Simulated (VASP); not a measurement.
# NaBeH3 (Pm-3m) in VASP: single point with PBEsol

Aim: the single point of NaBeH3 with PBEsol.

All numbers are computed with VASP 6.6.1; they aren't measurements. Logs are shortened: lines on timing, memory, paths and dates and some standing lists are left out, and cuts for length are marked.

**1. The cell of the first run**

The structure is cubic, space group Pm-3m (No. 221). The conventional cell has a = 3.343 Å, b = 3.343 Å, c = 3.343 Å, α = 90.00°, β = 90.00°, γ = 90.00°. Na (site symmetry m-3m) has 12 H at 2.36 Å and 8 Be at 2.90 Å within 3.1 Å. Be (site symmetry m-3m) has 6 H at 1.67 Å within 2.2 Å. Within 2.2 Å of H (site symmetry 4/mmm) lie 2 Be at 1.67 Å.

**2. Single point, PBEsol**

The input, INCAR:

```
SYSTEM = NaBeH3
ALGO     = Normal         ! electronic algorithm
EDIFF    = 1E-6           ! SCF threshold, eV
ENCUT    = 600            ! plane-wave cutoff, eV
GGA      = PS             ! functional
GGA_COMPAT= .False.      
ISIF     = 2              ! what is computed and relaxed
ISMEAR   = 0              ! smearing method
LASPH    = .True.         ! aspherical terms in the spheres
LCHARG   = .False.        ! write CHGCAR
LREAL    = .False.        ! projectors in reciprocal space
LWAVE    = .False.        ! write WAVECAR
NBANDS   = 14             ! bands
NELM     = 120            ! most SCF steps
PREC     = Accurate       ! precision mode
SIGMA    = 0.01           ! smearing width, eV
```

The input, KPOINTS:

```
k-points
0
Gamma
  5 5 5
  0 0 0
```

The input, POSCAR:

```
NaBeH3
1.0
    3.3428920000      0.0000000000      0.0000000000
    0.0000000000      3.3428920000      0.0000000000
    0.0000000000      0.0000000000      3.3428920000
Na Be H
1 1 3
Direct
    0.5000000000      0.5000000000      0.5000000000
    0.0000000000      0.0000000000      0.0000000000
    0.5000000000      0.0000000000      0.0000000000
    0.0000000000      0.5000000000      0.0000000000
    0.0000000000      0.0000000000      0.5000000000
```

Potentials or basis: VASP PAW PBE potentials, release 64 (Na_pv, Be, H).

On the command line:

```sh
> cat potpaw_PBE.64/Na_pv/POTCAR potpaw_PBE.64/Be/POTCAR potpaw_PBE.64/H/POTCAR > POTCAR
> mpirun -np 1 vasp_std > vasp.out
```

OUTCAR:

```text
SYSTEM = NaBeH3
   EDIFF = 1E-6
   ENCUT = 600
   GGA = PS
   ISIF = 2
   ISMEAR = 0
   LASPH = .True.
   LREAL = .False.
   NELM = 120
   PREC = Accurate

 ion  position               nearest neighbor table
   1  0.500  0.500  0.500-
   2  0.000  0.000  0.000-
   3  0.500  0.000  0.000-
   4  0.000  0.500  0.000-
   5  0.000  0.000  0.500-

  LATTYP: Found a simple cubic cell.
 ALAT       =     3.3428920000

  Lattice vectors:

 A1 = (   3.3428920000,   0.0000000000,   0.0000000000)
 A2 = (   0.0000000000,   3.3428920000,   0.0000000000)
 A3 = (   0.0000000000,   0.0000000000,   3.3428920000)

Analysis of symmetry for initial positions (statically):
=====================================================================
 Subroutine PRICEL returns:
 Original cell was already a primitive cell.

 Routine SETGRP: Setting up the symmetry group for a
 simple cubic supercell.

 Subroutine GETGRP returns: Found 48 space group operations
 (whereof 48 operations were pure point group operations)
 out of a pool of 48 trial point group operations.

The static configuration has the point symmetry O_h .

Analysis of symmetry for dynamics (positions and initial velocities):
=====================================================================
 Subroutine PRICEL returns:
 Original cell was already a primitive cell.

 Routine SETGRP: Setting up the symmetry group for a
 simple cubic supercell.

 Subroutine GETGRP returns: Found 48 space group operations
 (whereof 48 operations were pure point group operations)
 out of a pool of 48 trial point group operations.

The dynamic configuration has the point symmetry O_h .

 Subroutine INISYM returns: Found 48 space group operations
 (whereof 48 operations are pure point group operations),
 and found     1 'primitive' translations

----------------------------------------------------------------------------------------

                                     Primitive cell

  volume of cell :      37.3566

  direct lattice vectors                    reciprocal lattice vectors
     3.342892000  0.000000000  0.000000000     0.299142180  0.000000000  0.000000000
     0.000000000  3.342892000  0.000000000     0.000000000  0.299142180  0.000000000
     0.000000000  0.000000000  3.342892000     0.000000000  0.000000000  0.299142180

  length of vectors
     3.342892000  3.342892000  3.342892000     0.299142180  0.299142180  0.299142180

  position of ions in fractional coordinates (direct lattice)
     0.500000000  0.500000000  0.500000000
     0.000000000  0.000000000  0.000000000
     0.500000000  0.000000000  0.000000000
     0.000000000  0.500000000  0.000000000
     0.000000000  0.000000000  0.500000000

  ion indices of the primitive-cell ions
   primitive index   ion index
                 1           1
                 2           2
                 3           3
                 4           4
                 5           5

----------------------------------------------------------------------------------------

 KPOINTS: k-points

Automatic generation of k-mesh.
 Grid dimensions read from file:
 generate k-points for:    5    5    5

 Generating k-lattice:

  Cartesian coordinates                     Fractional coordinates (reciprocal lattice)
     0.059828436  0.000000000  0.000000000     0.200000000  0.000000000  0.000000000
     0.000000000  0.059828436  0.000000000     0.000000000  0.200000000  0.000000000
     0.000000000  0.000000000  0.059828436     0.000000000  0.000000000  0.200000000

  Length of vectors
     0.059828436  0.059828436  0.059828436

  Shift w.r.t. Gamma in fractional coordinates (k-lattice)
     0.000000000  0.000000000  0.000000000

 Subroutine IBZKPT returns following result:
 ===========================================

 Found     10 irreducible k-points:

 Following reciprocal coordinates:
            Coordinates               Weight
  0.000000  0.000000  0.000000      1.000000
  0.200000  0.000000  0.000000      6.000000
  0.400000  0.000000  0.000000      6.000000
  0.200000  0.200000  0.000000     12.000000
  0.400000  0.200000  0.000000     24.000000
  0.400000  0.400000  0.000000     12.000000
  0.200000  0.200000  0.200000      8.000000
  0.400000  0.200000  0.200000     24.000000
  0.400000  0.400000  0.200000     24.000000
  0.400000  0.400000  0.400000      8.000000
   k-points           NKPTS =     10   k-points in BZ     NKDIM =     10   number of bands    NBANDS=     14
   number of dos      NEDOS =    301   number of ions     NIONS =      5
   total plane-waves  NPLWV =  21952
   dimension x,y,z NGX =    28 NGY =   28 NGZ =   28
   dimension x,y,z NGXF=    56 NGYF=   56 NGZF=   56
   ions per type =               1   1   3
   NGX,Y,Z   is equivalent  to a cutoff of  13.92, 13.92, 13.92 a.u.
   NGXF,Y,Z  is equivalent  to a cutoff of  27.85, 27.85, 27.85 a.u.
 SYSTEM =  NaBeH3
   PREC   = accura    normal or accurate (medium, high low for compatibility)
   ISTART =      0    job   : 0-new  1-cont  2-samecut
   ICHARG =      2    charge: 1-file 2-atom 10-const
   ISPIN  =      1    spin polarized calculation?
   LNONCOLLINEAR =      F non collinear calculations
   LSORBIT =      F    spin-orbit coupling
   LASPH  =      T    aspherical Exc in radial PAW
   ENCUT  =  600.0 eV  44.10 Ry    6.64 a.u.   6.68  6.68  6.68*2*pi/ulx,y,z
   NELM   =    120;   NELMIN=  2; NELMDL= -5     # of ELM steps
   EDIFF  = 0.1E-05   stopping-criterion for ELM
   LREAL  =      F    real-space projection
   EDIFFG = 0.1E-04   stopping-criterion for IOM
   NSW    =      0    number of steps for IOM
   IBRION =     -1    ionic relax: 0-MD 1-quasi-New 2-CG
   NFREE  =      0    steps in history (QN), initial steepest desc. (CG)
   ISIF   =      2    stress and relaxation
   ISYM   =      2    0-nonsym 1-usesym 2-fastsym
   POTIM  = 0.5000    time-step for ionic-motion
   TEBEG  =    0.0;   TEEND  =   0.0 temperature during run
   PSTRESS=    0.0 pullay stress
   NELECT =      12.0000    total number of electrons
   NUPDOWN=      -1.0000    fix difference up-down
   EMIN   =  10.00;   EMAX   =-10.00  energy-range for DOS
   EFERMI =   0.00;   METHOD = LEGACY
   ISMEAR =     0;   SIGMA  =   0.01  broadening in eV -4-tet -1-fermi 0-gaus
   EFERMI_NEDOS =   21; number of points for ismear=-14 and -15
   IALGO  =     38    algorithm
   IMIX   =      4    mixing-type and parameters
     AMIX     =   0.40;   BMIX     =  1.00
     AMIX_MAG =   1.60;   BMIX_MAG =  1.00
  volume/ion in A,a.u.               =       7.47        50.42
  Fermi-wavevector in a.u.,A,eV,Ry     =   1.121191  2.118744 17.103463  1.257069
  Thomas-Fermi vector in A             =   2.257843
   LORBIT       =      0    0 simple, 1 ext, 2 COOP (PROOUT), +10 PAW based schemes
   GGA     = PS    functional components
   LHFCALC =     F    Hartree Fock is set to
   AEXX    =    0.0000 exact exchange contribution
   IVDW    =     0    specifies the selected vdW correction
   LEPSILON=     F    determine dielectric tensor
   LRPA    =     F    only Hartree local field effects (RPA)
 non-spin polarized calculation
 Gauss-broadening in eV      SIGMA  =   0.01
  energy-cutoff  :      600.00
  volume of cell :       37.36
 maximum number of plane-waves:      1263
 NGX is ok and might be reduce to    28
   NGX = 13   NGY = 13   NGZ = 13

 number of electron      11.9999995 magnetization

 Free energy of the ion-electron system (eV)
  ---------------------------------------------------
  ext. energy  EPLUGINS =         0.00000000
  ---------------------------------------------------
  free energy    TOTEN  =       -15.66251913 eV

  energy without entropy =      -15.66251913  energy(sigma->0) =      -15.66251913

 E-fermi :   2.7259     XC(G=0):  -9.4710

 val. band max:        2.6417213479   @ k =   0.4000   0.0000   0.0000
 cond. band min:       4.0321781694   @ k =   0.4000   0.4000   0.4000
 fundamental gap:      1.3904568215
 Fermi energy:         2.7258821170

 k-point     1 :       0.0000    0.0000    0.0000
  band No.  band energies     occupation
      1     -21.0368      2.00000
      2     -21.0368      2.00000
      3     -21.0368      2.00000
      4      -7.0830      2.00000
      5       2.0170      2.00000
      6       2.0170      2.00000
      7       5.7520      0.00000
      8       5.7520      0.00000
      9       5.7520      0.00000
     10      12.3338      0.00000
     11      17.4137      0.00000
     12      17.4137      0.00000
     13      18.7655      0.00000
     14      18.7655      0.00000

 k-point     2 :       0.2000    0.0000    0.0000
  band No.  band energies     occupation
      1     -21.0649      2.00000
      2     -21.0343      2.00000
      3     -21.0343      2.00000
      4      -6.6284      2.00000
      5      -0.1452      2.00000
      6       2.2357      2.00000
      7       6.0369      0.00000
      8       6.0369      0.00000
      9       8.0417      0.00000
     10      12.9662      0.00000
     11      14.7283      0.00000
     12      15.8012      0.00000
     13      15.9419      0.00000
     14      15.9419      0.00000
[... 105 lines left out ...]
      1     -21.0924      2.00000
      2     -21.0907      2.00000
      3     -21.0470      2.00000
      4      -3.5453      2.00000
      5      -2.0400      2.00000
      6      -1.2742      2.00000
      7       5.3324      0.00000
      8       6.3905      0.00000
      9       9.5642      0.00000
     10       9.6259      0.00000
     11      12.9402      0.00000
     12      16.4030      0.00000
     13      16.7802      0.00000
     14      18.5161      0.00000

 k-point    10 :       0.4000    0.4000    0.4000
  band No.  band energies     occupation
      1     -21.0853      2.00000
      2     -21.0830      2.00000
      3     -21.0830      2.00000
      4      -2.7122      2.00000
      5      -1.6769      2.00000
      6      -1.6769      2.00000
      7       4.0322      0.00000
      8       7.0683      0.00000
      9       7.3211      0.00000
     10       7.3211      0.00000
     11      13.9101      0.00000
     12      17.2866      0.00000
     13      17.2866      0.00000
     14      19.0214      0.00000

------------------------ aborting loop because EDIFF is reached ----------------------------------------

  FORCE on cell =-STRESS in cart. coord.  units (eV):
  Direction    XX          YY          ZZ          XY          YZ          ZX
  --------------------------------------------------------------------------------------
  -------------------------------------------------------------------------------------
  Total       -0.1690430     -0.1690430     -0.1690430     -0.0000000      0.0000000     -0.0000000
  in kB       -7.2500452     -7.2500452     -7.2500452     -0.0000000      0.0000000     -0.0000000
  external PRESSURE =      -7.2500452 kB  Pullay stress =       0.0000000 kB

 VOLUME and BASIS-vectors are now :
 -----------------------------------------------------------------------------
  energy-cutoff  :      600.00
  volume of cell :       37.36
      direct lattice vectors                 reciprocal lattice vectors
     3.342892000  0.000000000  0.000000000     0.299142180  0.000000000  0.000000000
     0.000000000  3.342892000  0.000000000     0.000000000  0.299142180  0.000000000
     0.000000000  0.000000000  3.342892000     0.000000000  0.000000000  0.299142180

 POSITION                                       TOTAL-FORCE (eV/Angst)
 -----------------------------------------------------------------------------------
      1.67145      1.67145      1.67145         0.000000      0.000000      0.000000
      0.00000      0.00000      0.00000         0.000000      0.000000      0.000000
      1.67145      0.00000      0.00000         0.000000      0.000000      0.000000
      0.00000      1.67145      0.00000         0.000000      0.000000      0.000000
      0.00000      0.00000      1.67145         0.000000      0.000000      0.000000
 -----------------------------------------------------------------------------------
    total drift:                                0.000000      0.000000      0.000000

  FREE ENERGIE OF THE ION-ELECTRON SYSTEM (eV)
  ---------------------------------------------------
  free  energy   TOTEN  =       -15.6625191266 eV

  energy  without entropy=      -15.6625191266  energy(sigma->0) =      -15.66251913
```

Run time: 3.7 s. Hardware: 1 thread of Intel Xeon 6975P-C (Granite Rapids), shared host; peak memory 0.15 GiB.

What came out:

| Property | Result |
| --- | --- |
| Free energy | -15.6625 eV |
| Pressure | -0.7 GPa |
| Band gap on the k mesh | 1.39 eV, indirect (least direct gap 3.73 eV) |

Levels at points of the mesh, in eV from the valence-band top:
```tsv
k point	band 2	band 3	band 4	band 5	band 6	band 7	band 8	band 9	band 10	band 11
(0.00, 0.00, 0.00)	-23.68	-23.68	-9.72	-0.62	-0.62	3.11	3.11	3.11	9.69	14.77
```

Caveat: the PAW data sets were made with another functional, which shifts forces and pressure a little. Expect the measured gap to be larger: semilocal functionals such as PBEsol lack the derivative discontinuity.
